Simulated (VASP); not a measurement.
# ZnNi (P4/mmm) in VASP: electric field gradients with r2SCAN

Aim: the electric field gradients of ZnNi with r2SCAN.

All numbers are computed with VASP 6.6.1; they aren't measurements. Logs are shortened: lines on timing, memory, paths and dates and some standing lists are left out, and cuts for length are marked.

## Step 1: The undisturbed crystal

It takes space group P4/mmm (No. 123, tetragonal). The conventional cell has a = 2.697 Å, b = 2.697 Å, c = 3.182 Å, α = 90.00°, β = 90.00°, γ = 90.00°. Around Zn (site symmetry 4/mmm) lie 8 Ni at 2.48 Å and 4 Zn at 2.70 Å. Around Ni (site symmetry 4/mmm) lie 8 Zn at 2.48 Å and 4 Ni at 2.70 Å.

The cell comes from a database or a generator and needn't be the stable form of this composition.

## Step 2: Electric field gradients, r2SCAN (volume scaled by 0.95, crystal datasets)

Input file POSCAR:

```
ZnNi
1.0
    2.6508616072      0.0000000000      0.0000000000
    0.0000000000      2.6508616072      0.0000000000
    0.0000000000      0.0000000000      3.1280115460
Zn Ni
1 1
Direct
    0.5000000000      0.5000000000      0.5000000000
    0.0000000000      0.0000000000      0.0000000000
```

Input file INCAR.step1:

```
  PREC = Accurate
  ENCUT = 520
  ISMEAR = -1
  SIGMA = 0.03
  LREAL = F
  LASPH = T
  NELM = 100
  NBANDS = 18
  GGA = PE
  ALGO = Normal
  EDIFF = 1E-4
  LWAVE = T
  LCHARG = F
```

Input file INCAR.step2:

```
  PREC = Accurate
  ENCUT = 520
  EDIFF = 1E-8
  ISMEAR = -1
  SIGMA = 0.03
  LREAL = F
  LASPH = T
  NELM = 100
  ALGO = Normal
  ISIF = 2
  LWAVE = F
  LCHARG = F
  METAGGA = R2SCAN
  LMIXTAU = T
  LEFG = T
  NBANDS = 18
  ISTART = 1
```

Input file KPOINTS:

```
Automatic mesh
0
Gamma
  12 12 10
```

Potentials or basis: VASP PAW PBE potentials, release 64 (Zn, Ni).

Command:

```sh
$ cat potpaw_PBE.64/Zn/POTCAR potpaw_PBE.64/Ni/POTCAR > POTCAR
$ cp INCAR.step1 INCAR
$ mpirun -np 1 vasp_std > vasp.out
$ cp INCAR.step2 INCAR
$ mpirun -np 1 vasp_std > vasp.out
```

OUTCAR:

```text
PREC = Accurate
   ENCUT = 520
   EDIFF = 1E-8
   ISMEAR = -1
   LREAL = F
   LASPH = T
   NELM = 100
   ISIF = 2
   METAGGA = R2SCAN
   ISTART = 1

 ion  position               nearest neighbor table
   1  0.500  0.500  0.500-   2 2.44   2 2.44   2 2.44   2 2.44   2 2.44   2 2.44   2 2.44   2 2.44

   2  0.000  0.000  0.000-   1 2.44   1 2.44   1 2.44   1 2.44   1 2.44   1 2.44   1 2.44   1 2.44

  LATTYP: Found a simple tetragonal cell.
 ALAT       =     2.6508616072
 C/A-ratio  =     1.1799980570

  Lattice vectors:

 A1 = (   2.6508616072,   0.0000000000,   0.0000000000)
 A2 = (   0.0000000000,   2.6508616072,   0.0000000000)
 A3 = (   0.0000000000,   0.0000000000,   3.1280115460)

Analysis of symmetry for initial positions (statically):
=====================================================================
 Subroutine PRICEL returns:
 Original cell was already a primitive cell.

 Routine SETGRP: Setting up the symmetry group for a
 simple tetragonal supercell.

 Subroutine GETGRP returns: Found 16 space group operations
 (whereof 16 operations were pure point group operations)
 out of a pool of 16 trial point group operations.

The static configuration has the point symmetry D_4h.

Analysis of symmetry for dynamics (positions and initial velocities):
=====================================================================
 Subroutine PRICEL returns:
 Original cell was already a primitive cell.

 Routine SETGRP: Setting up the symmetry group for a
 simple tetragonal supercell.

 Subroutine GETGRP returns: Found 16 space group operations
 (whereof 16 operations were pure point group operations)
 out of a pool of 16 trial point group operations.

The dynamic configuration has the point symmetry D_4h.

 Subroutine INISYM returns: Found 16 space group operations
 (whereof 16 operations are pure point group operations),
 and found     1 'primitive' translations

----------------------------------------------------------------------------------------

                                     Primitive cell

  volume of cell :      21.9807

  direct lattice vectors                    reciprocal lattice vectors
     2.650861607  0.000000000  0.000000000     0.377235838  0.000000000  0.000000000
     0.000000000  2.650861607  0.000000000     0.000000000  0.377235838  0.000000000
     0.000000000  0.000000000  3.128011546     0.000000000  0.000000000  0.319691915

  length of vectors
     2.650861607  2.650861607  3.128011546     0.377235838  0.377235838  0.319691915

  position of ions in fractional coordinates (direct lattice)
     0.500000000  0.500000000  0.500000000
     0.000000000  0.000000000  0.000000000

  ion indices of the primitive-cell ions
   primitive index   ion index
                 1           1
                 2           2

----------------------------------------------------------------------------------------

 KPOINTS: Automatic mesh

Automatic generation of k-mesh.
 Grid dimensions read from file:
 generate k-points for:   12   12   10

 Generating k-lattice:

  Cartesian coordinates                     Fractional coordinates (reciprocal lattice)
     0.031436320  0.000000000  0.000000000     0.083333333  0.000000000  0.000000000
     0.000000000  0.031436320  0.000000000     0.000000000  0.083333333  0.000000000
     0.000000000  0.000000000  0.031969191     0.000000000  0.000000000  0.100000000

  Length of vectors
     0.031436320  0.031436320  0.031969191

  Shift w.r.t. Gamma in fractional coordinates (k-lattice)
     0.000000000  0.000000000  0.000000000

 Subroutine IBZKPT returns following result:
 ===========================================

 Found    168 irreducible k-points:

 Following reciprocal coordinates:
            Coordinates               Weight
  0.000000  0.000000  0.000000      1.000000
  0.083333  0.000000  0.000000      4.000000
  0.166667  0.000000  0.000000      4.000000
  0.250000  0.000000  0.000000      4.000000
  0.333333  0.000000  0.000000      4.000000
  0.416667  0.000000  0.000000      4.000000
[... 16 lines left out ...]
  0.333333  0.333333  0.000000      4.000000
  0.416667  0.333333  0.000000      8.000000
 [... further k-points ...]
   k-points           NKPTS =    168   k-points in BZ     NKDIM =    168   number of bands    NBANDS=     18
   number of dos      NEDOS =    301   number of ions     NIONS =      2
   total plane-waves  NPLWV =   9600
   dimension x,y,z NGX =    20 NGY =   20 NGZ =   24
   dimension x,y,z NGXF=    40 NGYF=   40 NGZF=   48
   ions per type =               1   1
   NGX,Y,Z   is equivalent  to a cutoff of  12.54, 12.54, 12.76 a.u.
   NGXF,Y,Z  is equivalent  to a cutoff of  25.09, 25.09, 25.51 a.u.
 SYSTEM =  unknown system
   PREC   = accura    normal or accurate (medium, high low for compatibility)
   ISTART =      1    job   : 0-new  1-cont  2-samecut
   ICHARG =      0    charge: 1-file 2-atom 10-const
   ISPIN  =      1    spin polarized calculation?
   LNONCOLLINEAR =      F non collinear calculations
   LSORBIT =      F    spin-orbit coupling
   LASPH  =      T    aspherical Exc in radial PAW
   ENCUT  =  520.0 eV  38.22 Ry    6.18 a.u.   4.93  4.93  5.82*2*pi/ulx,y,z
   NELM   =    100;   NELMIN=  2; NELMDL=  0     # of ELM steps
   EDIFF  = 0.1E-07   stopping-criterion for ELM
   LREAL  =      F    real-space projection
   EDIFFG = 0.1E-06   stopping-criterion for IOM
   NSW    =      0    number of steps for IOM
   IBRION =     -1    ionic relax: 0-MD 1-quasi-New 2-CG
   NFREE  =      0    steps in history (QN), initial steepest desc. (CG)
   ISIF   =      2    stress and relaxation
   ISYM   =      2    0-nonsym 1-usesym 2-fastsym
   POTIM  = 0.5000    time-step for ionic-motion
   TEBEG  =    0.0;   TEEND  =   0.0 temperature during run
   PSTRESS=    0.0 pullay stress
   NELECT =      22.0000    total number of electrons
   NUPDOWN=      -1.0000    fix difference up-down
   EMIN   =  10.00;   EMAX   =-10.00  energy-range for DOS
   EFERMI =   0.00;   METHOD = LEGACY
   ISMEAR =    -1;   SIGMA  =   0.03  broadening in eV -4-tet -1-fermi 0-gaus
   EFERMI_NEDOS =   21; number of points for ismear=-14 and -15
   IALGO  =     38    algorithm
   IMIX   =      4    mixing-type and parameters
     AMIX     =   0.40;   BMIX     =  1.00
     AMIX_MAG =   1.60;   BMIX_MAG =  1.00
  volume/ion in A,a.u.               =      10.99        74.17
  Fermi-wavevector in a.u.,A,eV,Ry     =   1.637576  3.094571 36.486151  2.681656
  Thomas-Fermi vector in A             =   2.728693
   LORBIT       =      0    0 simple, 1 ext, 2 COOP (PROOUT), +10 PAW based schemes
   METAGGA = R2SCAN    functional components
   LHFCALC =     F    Hartree Fock is set to
   AEXX    =    0.0000 exact exchange contribution
   IVDW    =     0    specifies the selected vdW correction
   LEPSILON=     F    determine dielectric tensor
   LRPA    =     F    only Hartree local field effects (RPA)
 non-spin polarized calculation
  energy-cutoff  :      520.00
  volume of cell :       21.98
 maximum number of plane-waves:       616
 NGX is ok and might be reduce to    20
   NGX =  9   NGY =  9   NGZ = 11

 number of electron      22.0000003 magnetization

 Free energy of the ion-electron system (eV)
  ---------------------------------------------------
  ext. energy  EPLUGINS =         0.00000000
  ---------------------------------------------------
  free energy    TOTEN  =       -21.32169512 eV

  energy without entropy =      -21.32002867  energy(sigma->0) =      -21.32086189

 E-fermi :   6.9462     XC(G=0): -14.4920

 val. band max:        6.9459022736   @ k =   0.4167   0.1667   0.5000
 cond. band min:       6.9745526688   @ k =   0.4167   0.4167   0.2000
 fundamental gap:      0.0286503952
 Fermi energy:         6.9462211020

 k-point     1 :       0.0000    0.0000    0.0000
  band No.  band energies     occupation
      1      -4.3064      2.00000
      2      -1.4351      2.00000
      3      -1.3633      2.00000
      4      -0.3874      2.00000
      5      -0.3874      2.00000
      6      -0.1819      2.00000
[... 10 lines left out ...]
     17      25.7586      0.00000
     18      31.4107      0.00000

 k-point     2 :       0.0833    0.0000    0.0000
  band No.  band energies     occupation
      1      -4.1421      2.00000
      2      -1.4000      2.00000
      3      -1.3259      2.00000
      4      -0.4178      2.00000
      5      -0.3778      2.00000
      6      -0.2050      2.00000
[... 10 lines left out ...]
     17      26.7940      0.00000
     18      30.7507      0.00000

 k-point     3 :       0.1667    0.0000    0.0000
  band No.  band energies     occupation
      1      -3.6592      2.00000
      2      -1.3146      2.00000
      3      -1.2057      2.00000
      4      -0.5001      2.00000
      5      -0.3516      2.00000
      6      -0.2678      2.00000
[... 10 lines left out ...]
     17      28.6261      0.00000
     18      29.3819      0.00000

 k-point     4 :       0.2500    0.0000    0.0000
  band No.  band energies     occupation
      1      -2.8997      2.00000
      2      -1.2026      2.00000
      3      -1.0008      2.00000
      4      -0.6103      2.00000
      5      -0.3524      2.00000
      6      -0.3155      2.00000
[... 375 lines left out ...]
      4      -0.6477      2.00000
      5      -0.5376      2.00000
      6       2.7064      2.00000
[... 10 lines left out ...]
     17      21.2340      0.00000
     18      22.2917      0.00000

 k-point    23 :       0.3333    0.3333    0.0000
  band No.  band energies     occupation
      1      -1.4063      2.00000
      2      -0.9865      2.00000
      3      -0.8311      2.00000
      4      -0.7602      2.00000
      5      -0.3669      2.00000
      6       1.1593      2.00000
[... 10 lines left out ...]
     17      24.3430      0.00000
     18      24.4867      0.00000

 k-point    24 :       0.4167    0.3333    0.0000
  band No.  band energies     occupation
      1      -1.4600      2.00000
      2      -0.9694      2.00000
      3      -0.9108      2.00000
      4      -0.8124      2.00000
      5      -0.2119      2.00000
      6       2.1928      2.00000
[... 10 lines left out ...]
     17      23.0679      0.00000
     18      23.3416      0.00000

 [... further k-points ...]

------------------------ aborting loop because EDIFF is reached ----------------------------------------

  FORCE on cell =-STRESS in cart. coord.  units (eV):
  Direction    XX          YY          ZZ          XY          YZ          ZX
  --------------------------------------------------------------------------------------
  -------------------------------------------------------------------------------------
  Total        1.4531461      1.4531461      1.5160119      0.0000000     -0.0000000      0.0000000
  in kB      105.9198643    105.9198643    110.5021535      0.0000000     -0.0000000      0.0000000
  external PRESSURE =     107.4472941 kB  Pullay stress =       0.0000000 kB

 VOLUME and BASIS-vectors are now :
 -----------------------------------------------------------------------------
  energy-cutoff  :      520.00
  volume of cell :       21.98
      direct lattice vectors                 reciprocal lattice vectors
     2.650861607  0.000000000  0.000000000     0.377235838  0.000000000  0.000000000
     0.000000000  2.650861607  0.000000000     0.000000000  0.377235838  0.000000000
     0.000000000  0.000000000  3.128011546     0.000000000  0.000000000  0.319691915

 POSITION                                       TOTAL-FORCE (eV/Angst)
 -----------------------------------------------------------------------------------
      1.32543      1.32543      1.56401         0.000000      0.000000      0.000000
      0.00000      0.00000      0.00000         0.000000      0.000000      0.000000
 -----------------------------------------------------------------------------------
    total drift:                               -0.000000      0.000000      0.000000

  FREE ENERGIE OF THE ION-ELECTRON SYSTEM (eV)
  ---------------------------------------------------
  free  energy   TOTEN  =       -21.3216951182 eV

  energy  without entropy=      -21.3200286676  energy(sigma->0) =      -21.32086189

 Electric field gradients (V/A^2)
---------------------------------------------------------------------
 ion       V_xx      V_yy      V_zz      V_xy      V_xz      V_yz
---------------------------------------------------------------------
   1       5.049     5.049   -10.099    -0.000     0.000    -0.000
   2      -4.180    -4.180     8.360     0.000     0.000     0.000
---------------------------------------------------------------------

 Electric field gradients after diagonalization (V/A^2)
 (convention: |V_zz| > |V_xx| > |V_yy|)
----------------------------------------------------------------------
 ion       V_xx      V_yy      V_zz     asymmetry (V_yy - V_xx)/ V_zz
----------------------------------------------------------------------
   1       5.049     5.049   -10.099       0.000
   2      -4.180    -4.180     8.360       0.000
----------------------------------------------------------------------

           NMR quadrupolar parameters

 Cq : quadrupolar parameter    Cq=e*Q*V_zz/h
 eta: asymmetry parameters     (V_yy - V_xx)/ V_zz
 Q  : nuclear electric quadrupole moment in mb (millibarn)
----------------------------------------------------------------------
 ion       Cq(MHz)       eta       Q (mb)
----------------------------------------------------------------------
   1      -0.024       0.000       1.000
   2       0.020       0.000       1.000
----------------------------------------------------------------------
```

Wall time 2.8 min (1 thread of Intel Xeon Platinum 8488C (Sapphire Rapids), shared host); peak memory 0.19 GiB.

Results:

```yaml
Free_energy: -21.3217 eV
Pressure: 10.7 GPa
Band_gap_on_the_k_mesh: none (metal or under the smearing width)
```

Stress tensor (GPa, compression positive):
```
10.59  0.00  0.00
 0.00 10.59  0.00
 0.00  0.00 11.05
```

Electric field gradients, principal values (V/Å²):
| atom | Vxx | Vyy | Vzz |
| --- | --- | --- | --- |
| 1 Zn | 5.049 | 5.049 | -10.099 |
| 2 Ni | -4.180 | -4.180 | 8.360 |

Caveat: the PAW data sets were made with another functional, which shifts forces and pressure a little. Spin polarisation is off, so any magnetic state and its effect on volume and gap are missing.
